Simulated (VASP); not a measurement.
# CdAg in VASP: further runs

Runs on CdAg. Level: PBEsol. Tasks: single point.

Program: VASP 6.6.1. These are calculated values, not measurements. Logs are shortened: lines on timing, memory, paths and dates and some standing lists are left out, and cuts for length are marked.

## Step 1: The cell of the first run

The structure is tetragonal, space group P4/mmm (No. 123). The conventional cell has a = 3.330 Å, b = 3.330 Å, c = 3.430 Å, α = 90.00°, β = 90.00°, γ = 90.00°. Within 3.8 Å of Cd (site symmetry 4/mmm) lie 8 Ag at 2.91 Å and 6 Cd at 3.33 to 3.43 Å. Within 3.8 Å of Ag (site symmetry 4/mmm) lie 8 Cd at 2.91 Å and 6 Ag at 3.33 to 3.43 Å.

## Step 2: Single point, PBEsol

The input, INCAR:

```
PREC = Accurate ; ENCUT = 500
EDIFF = 1E-6 ; ISMEAR = 1
SIGMA = 0.05 ; LREAL = False
LASPH = True ; NELM = 120
ALGO = Normal ; ISIF = 2
LWAVE = False ; LCHARG = True
GGA = PS ; LELF = True
LVHAR = True ; NBANDS = 18
GGA_COMPAT = False
```

The input, KPOINTS:

```
regular mesh
0
Gamma
  10 10 10
```

The input, POSCAR:

```
CdAg
1.0
    3.3300000000      0.0000000000      0.0000000000
    0.0000000000      3.3300000000      0.0000000000
    0.0000000000      0.0000000000      3.4299000000
Cd Ag
1 1
Direct
    0.5000000000      0.5000000000      0.5000000000
    0.0000000000      0.0000000000      0.0000000000
```

Potentials or basis: VASP PAW PBE potentials, release 64 (Cd, Ag).

Run with:

```console
$ cat potpaw_PBE.64/Cd/POTCAR potpaw_PBE.64/Ag/POTCAR > POTCAR
$ mpirun -np 1 vasp_std > vasp.out
```

OUTCAR:

```text
PREC = Accurate
   ENCUT = 500
   EDIFF = 1E-6
   ISMEAR = 1
   LREAL = False
   LASPH = True
   NELM = 120
   ISIF = 2
   GGA = PS

 ion  position               nearest neighbor table
   1  0.500  0.500  0.500-   2 2.91   2 2.91   2 2.91   2 2.91   2 2.91   2 2.91   2 2.91   2 2.91

   2  0.000  0.000  0.000-   1 2.91   1 2.91   1 2.91   1 2.91   1 2.91   1 2.91   1 2.91   1 2.91

  LATTYP: Found a simple tetragonal cell.
 ALAT       =     3.3300000000
 C/A-ratio  =     1.0300000000

  Lattice vectors:

 A1 = (   3.3300000000,   0.0000000000,   0.0000000000)
 A2 = (   0.0000000000,   3.3300000000,   0.0000000000)
 A3 = (   0.0000000000,   0.0000000000,   3.4299000000)

Analysis of symmetry for initial positions (statically):
=====================================================================
 Subroutine PRICEL returns:
 Original cell was already a primitive cell.

 Routine SETGRP: Setting up the symmetry group for a
 simple tetragonal supercell.

 Subroutine GETGRP returns: Found 16 space group operations
 (whereof 16 operations were pure point group operations)
 out of a pool of 16 trial point group operations.

The static configuration has the point symmetry D_4h.

Analysis of symmetry for dynamics (positions and initial velocities):
=====================================================================
 Subroutine PRICEL returns:
 Original cell was already a primitive cell.

 Routine SETGRP: Setting up the symmetry group for a
 simple tetragonal supercell.

 Subroutine GETGRP returns: Found 16 space group operations
 (whereof 16 operations were pure point group operations)
 out of a pool of 16 trial point group operations.

The dynamic configuration has the point symmetry D_4h.

 Subroutine INISYM returns: Found 16 space group operations
 (whereof 16 operations are pure point group operations),
 and found     1 'primitive' translations

----------------------------------------------------------------------------------------

                                     Primitive cell

  volume of cell :      38.0338

  direct lattice vectors                    reciprocal lattice vectors
     3.330000000  0.000000000  0.000000000     0.300300300  0.000000000  0.000000000
     0.000000000  3.330000000  0.000000000     0.000000000  0.300300300  0.000000000
     0.000000000  0.000000000  3.429900000     0.000000000  0.000000000  0.291553690

  length of vectors
     3.330000000  3.330000000  3.429900000     0.300300300  0.300300300  0.291553690

  position of ions in fractional coordinates (direct lattice)
     0.500000000  0.500000000  0.500000000
     0.000000000  0.000000000  0.000000000

  ion indices of the primitive-cell ions
   primitive index   ion index
                 1           1
                 2           2

----------------------------------------------------------------------------------------

 KPOINTS: regular mesh

Automatic generation of k-mesh.
 Grid dimensions read from file:
 generate k-points for:   10   10   10

 Generating k-lattice:

  Cartesian coordinates                     Fractional coordinates (reciprocal lattice)
     0.030030030  0.000000000  0.000000000     0.100000000  0.000000000  0.000000000
     0.000000000  0.030030030  0.000000000     0.000000000  0.100000000  0.000000000
     0.000000000  0.000000000  0.029155369     0.000000000  0.000000000  0.100000000

  Length of vectors
     0.030030030  0.030030030  0.029155369

  Shift w.r.t. Gamma in fractional coordinates (k-lattice)
     0.000000000  0.000000000  0.000000000

 Subroutine IBZKPT returns following result:
 ===========================================

 Found    126 irreducible k-points:

 Following reciprocal coordinates:
            Coordinates               Weight
  0.000000  0.000000  0.000000      1.000000
  0.100000  0.000000  0.000000      4.000000
  0.200000  0.000000  0.000000      4.000000
  0.300000  0.000000  0.000000      4.000000
  0.400000  0.000000  0.000000      4.000000
  0.500000  0.000000  0.000000      2.000000
[... 16 lines left out ...]
  0.100000  0.000000  0.100000      8.000000
  0.200000  0.000000  0.100000      8.000000
 [... further k-points ...]
   k-points           NKPTS =    126   k-points in BZ     NKDIM =    126   number of bands    NBANDS=     18
   number of dos      NEDOS =    301   number of ions     NIONS =      2
   total plane-waves  NPLWV =  16128
   dimension x,y,z NGX =    24 NGY =   24 NGZ =   28
   dimension x,y,z NGXF=    48 NGYF=   48 NGZF=   56
   ions per type =               1   1
   NGX,Y,Z   is equivalent  to a cutoff of  11.98, 11.98, 13.57 a.u.
   NGXF,Y,Z  is equivalent  to a cutoff of  23.96, 23.96, 27.14 a.u.
 SYSTEM =  unknown system
   PREC   = accura    normal or accurate (medium, high low for compatibility)
   ISTART =      0    job   : 0-new  1-cont  2-samecut
   ICHARG =      2    charge: 1-file 2-atom 10-const
   ISPIN  =      1    spin polarized calculation?
   LNONCOLLINEAR =      F non collinear calculations
   LSORBIT =      F    spin-orbit coupling
   LASPH  =      T    aspherical Exc in radial PAW
   ENCUT  =  500.0 eV  36.75 Ry    6.06 a.u.   6.07  6.07  6.25*2*pi/ulx,y,z
   NELM   =    120;   NELMIN=  2; NELMDL= -5     # of ELM steps
   EDIFF  = 0.1E-05   stopping-criterion for ELM
   LREAL  =      F    real-space projection
   EDIFFG = 0.1E-04   stopping-criterion for IOM
   NSW    =      0    number of steps for IOM
   IBRION =     -1    ionic relax: 0-MD 1-quasi-New 2-CG
   NFREE  =      0    steps in history (QN), initial steepest desc. (CG)
   ISIF   =      2    stress and relaxation
   ISYM   =      2    0-nonsym 1-usesym 2-fastsym
   POTIM  = 0.5000    time-step for ionic-motion
   TEBEG  =    0.0;   TEEND  =   0.0 temperature during run
   PSTRESS=    0.0 pullay stress
   NELECT =      23.0000    total number of electrons
   NUPDOWN=      -1.0000    fix difference up-down
   EMIN   =  10.00;   EMAX   =-10.00  energy-range for DOS
   EFERMI =   0.00;   METHOD = LEGACY
   ISMEAR =     1;   SIGMA  =   0.05  broadening in eV -4-tet -1-fermi 0-gaus
   EFERMI_NEDOS =   21; number of points for ismear=-14 and -15
   IALGO  =     38    algorithm
   IMIX   =      4    mixing-type and parameters
     AMIX     =   0.40;   BMIX     =  1.00
     AMIX_MAG =   1.60;   BMIX_MAG =  1.00
  volume/ion in A,a.u.               =      19.02       128.33
  Fermi-wavevector in a.u.,A,eV,Ry     =   1.384397  2.616132 26.076333  1.916556
  Thomas-Fermi vector in A             =   2.508905
   LORBIT       =      0    0 simple, 1 ext, 2 COOP (PROOUT), +10 PAW based schemes
   GGA     = PS    functional components
   LHFCALC =     F    Hartree Fock is set to
   AEXX    =    0.0000 exact exchange contribution
   IVDW    =     0    specifies the selected vdW correction
   LEPSILON=     F    determine dielectric tensor
   LRPA    =     F    only Hartree local field effects (RPA)
 non-spin polarized calculation
 Methfessel and Paxton  Order N= 1 SIGMA  =   0.05
  energy-cutoff  :      500.00
  volume of cell :       38.03
 maximum number of plane-waves:       992
   NGX = 13   NGY = 13   NGZ = 13

 number of electron      23.0000016 magnetization

 Free energy of the ion-electron system (eV)
  ---------------------------------------------------
  ext. energy  EPLUGINS =         0.00000000
  ---------------------------------------------------
  free energy    TOTEN  =        -4.62806469 eV

  energy without entropy =       -4.62760414  energy(sigma->0) =       -4.62791117

 E-fermi :   5.4098     XC(G=0): -11.8571

 val. band max:        5.4021025760   @ k =   0.3000   0.0000   0.1000
 cond. band min:       5.4117082836   @ k =   0.3000   0.1000   0.0000
 fundamental gap:      0.0096057076
 Fermi energy:         5.4098077353

 k-point     1 :       0.0000    0.0000    0.0000
  band No.  band energies     occupation
      1      -3.9306      2.00000
      2      -3.9039      2.00000
      3      -3.2698      2.00000
      4      -3.2698      2.00000
      5      -3.2588      2.00000
      6      -3.2245      2.00000
[... 10 lines left out ...]
     17      16.1867      0.00000
     18      21.8299      0.00000

 k-point     2 :       0.1000    0.0000    0.0000
  band No.  band energies     occupation
      1      -3.8979      2.00000
      2      -3.8656      2.00000
      3      -3.2839      2.00000
      4      -3.2585      2.00000
      5      -3.2388      2.00000
      6      -3.1046      2.00000
[... 10 lines left out ...]
     17      17.2302      0.00000
     18      21.5855      0.00000

 k-point     3 :       0.2000    0.0000    0.0000
  band No.  band energies     occupation
      1      -3.8417      2.00000
      2      -3.7425      2.00000
      3      -3.3207      2.00000
      4      -3.2760      2.00000
      5      -3.2287      2.00000
      6      -2.6396      2.00000
[... 10 lines left out ...]
     17      19.8611      0.00000
     18      20.3215      0.00000

 k-point     4 :       0.3000    0.0000    0.0000
  band No.  band energies     occupation
      1      -3.7743      2.00000
      2      -3.5937      2.00000
      3      -3.3658      2.00000
      4      -3.3215      2.00000
      5      -3.1911      2.00000
      6      -1.8910      2.00000
[... 375 lines left out ...]
      4      -3.2782      2.00000
      5      -3.2152      2.00000
      6      -3.1112      2.00000
[... 10 lines left out ...]
     17      16.4146      0.00000
     18      21.2930      0.00000

 k-point    23 :       0.1000    0.0000    0.1000
  band No.  band energies     occupation
      1      -3.8783      2.00000
      2      -3.8249      2.00000
      3      -3.3146      2.00000
      4      -3.2794      2.00000
      5      -3.2218      2.00000
      6      -2.9396      2.00000
[... 10 lines left out ...]
     17      17.2823      0.00000
     18      20.4464      0.00000

 k-point    24 :       0.2000    0.0000    0.1000
  band No.  band energies     occupation
      1      -3.8191      2.00000
      2      -3.7052      2.00000
      3      -3.3685      2.00000
      4      -3.2991      2.00000
      5      -3.2225      2.00000
      6      -2.4709      2.00000
[... 10 lines left out ...]
     17      18.6688      0.00000
     18      19.9437      0.00000

 [... further k-points ...]
[... 5 lines left out ...]
  --------------------------------------------------------------------------------------
  -------------------------------------------------------------------------------------
  Total       -0.9180420     -0.9180420     -0.9098372      0.0000000      0.0000000      0.0000000
  in kB      -38.6725866    -38.6725866    -38.3269597      0.0000000      0.0000000      0.0000000
  external PRESSURE =     -38.5573776 kB  Pullay stress =       0.0000000 kB

 VOLUME and BASIS-vectors are now :
 -----------------------------------------------------------------------------
  energy-cutoff  :      500.00
  volume of cell :       38.03
      direct lattice vectors                 reciprocal lattice vectors
     3.330000000  0.000000000  0.000000000     0.300300300  0.000000000  0.000000000
     0.000000000  3.330000000  0.000000000     0.000000000  0.300300300  0.000000000
     0.000000000  0.000000000  3.429900000     0.000000000  0.000000000  0.291553690

 POSITION                                       TOTAL-FORCE (eV/Angst)
 -----------------------------------------------------------------------------------
      1.66500      1.66500      1.71495         0.000000      0.000000      0.000000
      0.00000      0.00000      0.00000         0.000000      0.000000      0.000000
 -----------------------------------------------------------------------------------
    total drift:                                0.000000      0.000000     -0.000000

  FREE ENERGIE OF THE ION-ELECTRON SYSTEM (eV)
  ---------------------------------------------------
  free  energy   TOTEN  =        -4.6280646868 eV

  energy  without entropy=       -4.6276041374  energy(sigma->0) =       -4.62791117
```

Run time: 34 s. Hardware: 1 thread of Intel Xeon 8481C, shared host; peak memory 0.21 GiB.

What came out:

| Quantity | Value |
| --- | --- |
| Free energy | -4.6281 eV |
| Pressure | -3.9 GPa |
| Band gap on the k mesh | zero (an odd number of electrons rules out a gap without spin polarisation) |

Levels at points of the mesh, in eV from the Fermi level:
```csv
k point,band 8,band 9,band 10,band 11,band 12,band 13,band 14,band 15,band 16,band 17
"(0.00, 0.00, 0.00)",-5.12,-4.31,-4.31,-4.28,4.37,5.16,5.16,9.00,10.46,10.78
"(0.50, 0.00, 0.00)",-4.99,-4.89,-4.60,-4.47,-2.81,9.63,9.99,10.36,10.67,10.77
"(0.50, 0.50, 0.00)",-4.42,-4.42,-4.01,-1.33,-1.33,1.38,1.88,10.57,11.32,11.32
"(0.00, 0.00, 0.50)",-4.88,-4.88,-4.88,-4.42,-3.07,10.10,10.10,10.54,10.54,11.30
"(0.50, 0.00, 0.50)",-4.40,-4.38,-4.08,-1.51,-1.46,1.12,1.60,11.18,11.83,11.86
"(0.50, 0.50, 0.50)",-5.68,-4.07,-4.00,2.17,3.98,3.98,4.06,4.06,4.10,4.20
```

Caveat: the cell stands under tension; the PAW data sets were made with another functional, which shifts forces and pressure a little.

## Step 3: Single point, PBEsol

This run uses another cell than the first one, of 18.46 Å³/atom.

The input, INCAR:

```
SYSTEM = CdAg
ALGO = Normal ; EDIFF = 1E-6
ENCUT = 500 ; GGA = PS
GGA_COMPAT = .FALSE. ; ISIF = 2
ISMEAR = 1 ; LASPH = .TRUE.
LCHARG = .TRUE. ; LELF = .TRUE.
LREAL = .FALSE. ; LVHAR = .TRUE.
LWAVE = .FALSE. ; NBANDS = 18
NELM = 120 ; PREC = Accurate
SIGMA = 0.05
```

The input, KPOINTS:

```
k-points
0
G
  10 10 10
  0 0 0
```

POSCAR, as its differences from that of step 2:

```diff
@@ -4,3 +4,3 @@
     0.0000000000      3.3300000000      0.0000000000
-    0.0000000000      0.0000000000      3.4299000000
+    0.0000000000      0.0000000000      3.3300000000
 Cd Ag
```

Potentials or basis: VASP PAW PBE potentials, release 64 (Cd, Ag).

Run with:

```console
$ cat potpaw_PBE.64/Cd/POTCAR potpaw_PBE.64/Ag/POTCAR > POTCAR
$ mpirun -np 1 vasp_std > vasp.out
```

It took 14 s on 1 thread of Intel Xeon (Emerald Rapids), shared host; peak memory 0.16 GiB.

Results (log left out):

| Quantity | Value |
| --- | --- |
| Free energy | -4.6455 eV |
| Pressure | -1.5 GPa |
| Band gap on the k mesh | zero (an odd number of electrons rules out a gap without spin polarisation) |

Levels at points of the mesh, in eV from the Fermi level:
```
           k point  band 10  band 11  band 12  band 13  band 14  band 15
(0.00, 0.00, 0.00)    -4.31    -4.31     5.00     5.00     5.00     9.57
(0.50, 0.00, 0.00)    -4.74    -4.48    -2.89    10.30    10.30    10.68
(0.50, 0.50, 0.00)    -4.06    -1.49    -1.49     1.38     1.84    11.24
(0.50, 0.50, 0.50)    -4.04     2.35     4.12     4.12     4.12     4.28
```

Caveat: the PAW data sets were made with another functional, which shifts forces and pressure a little.

The gap in the log of VASP goes by the Fermi energy; the results here count the filled bands.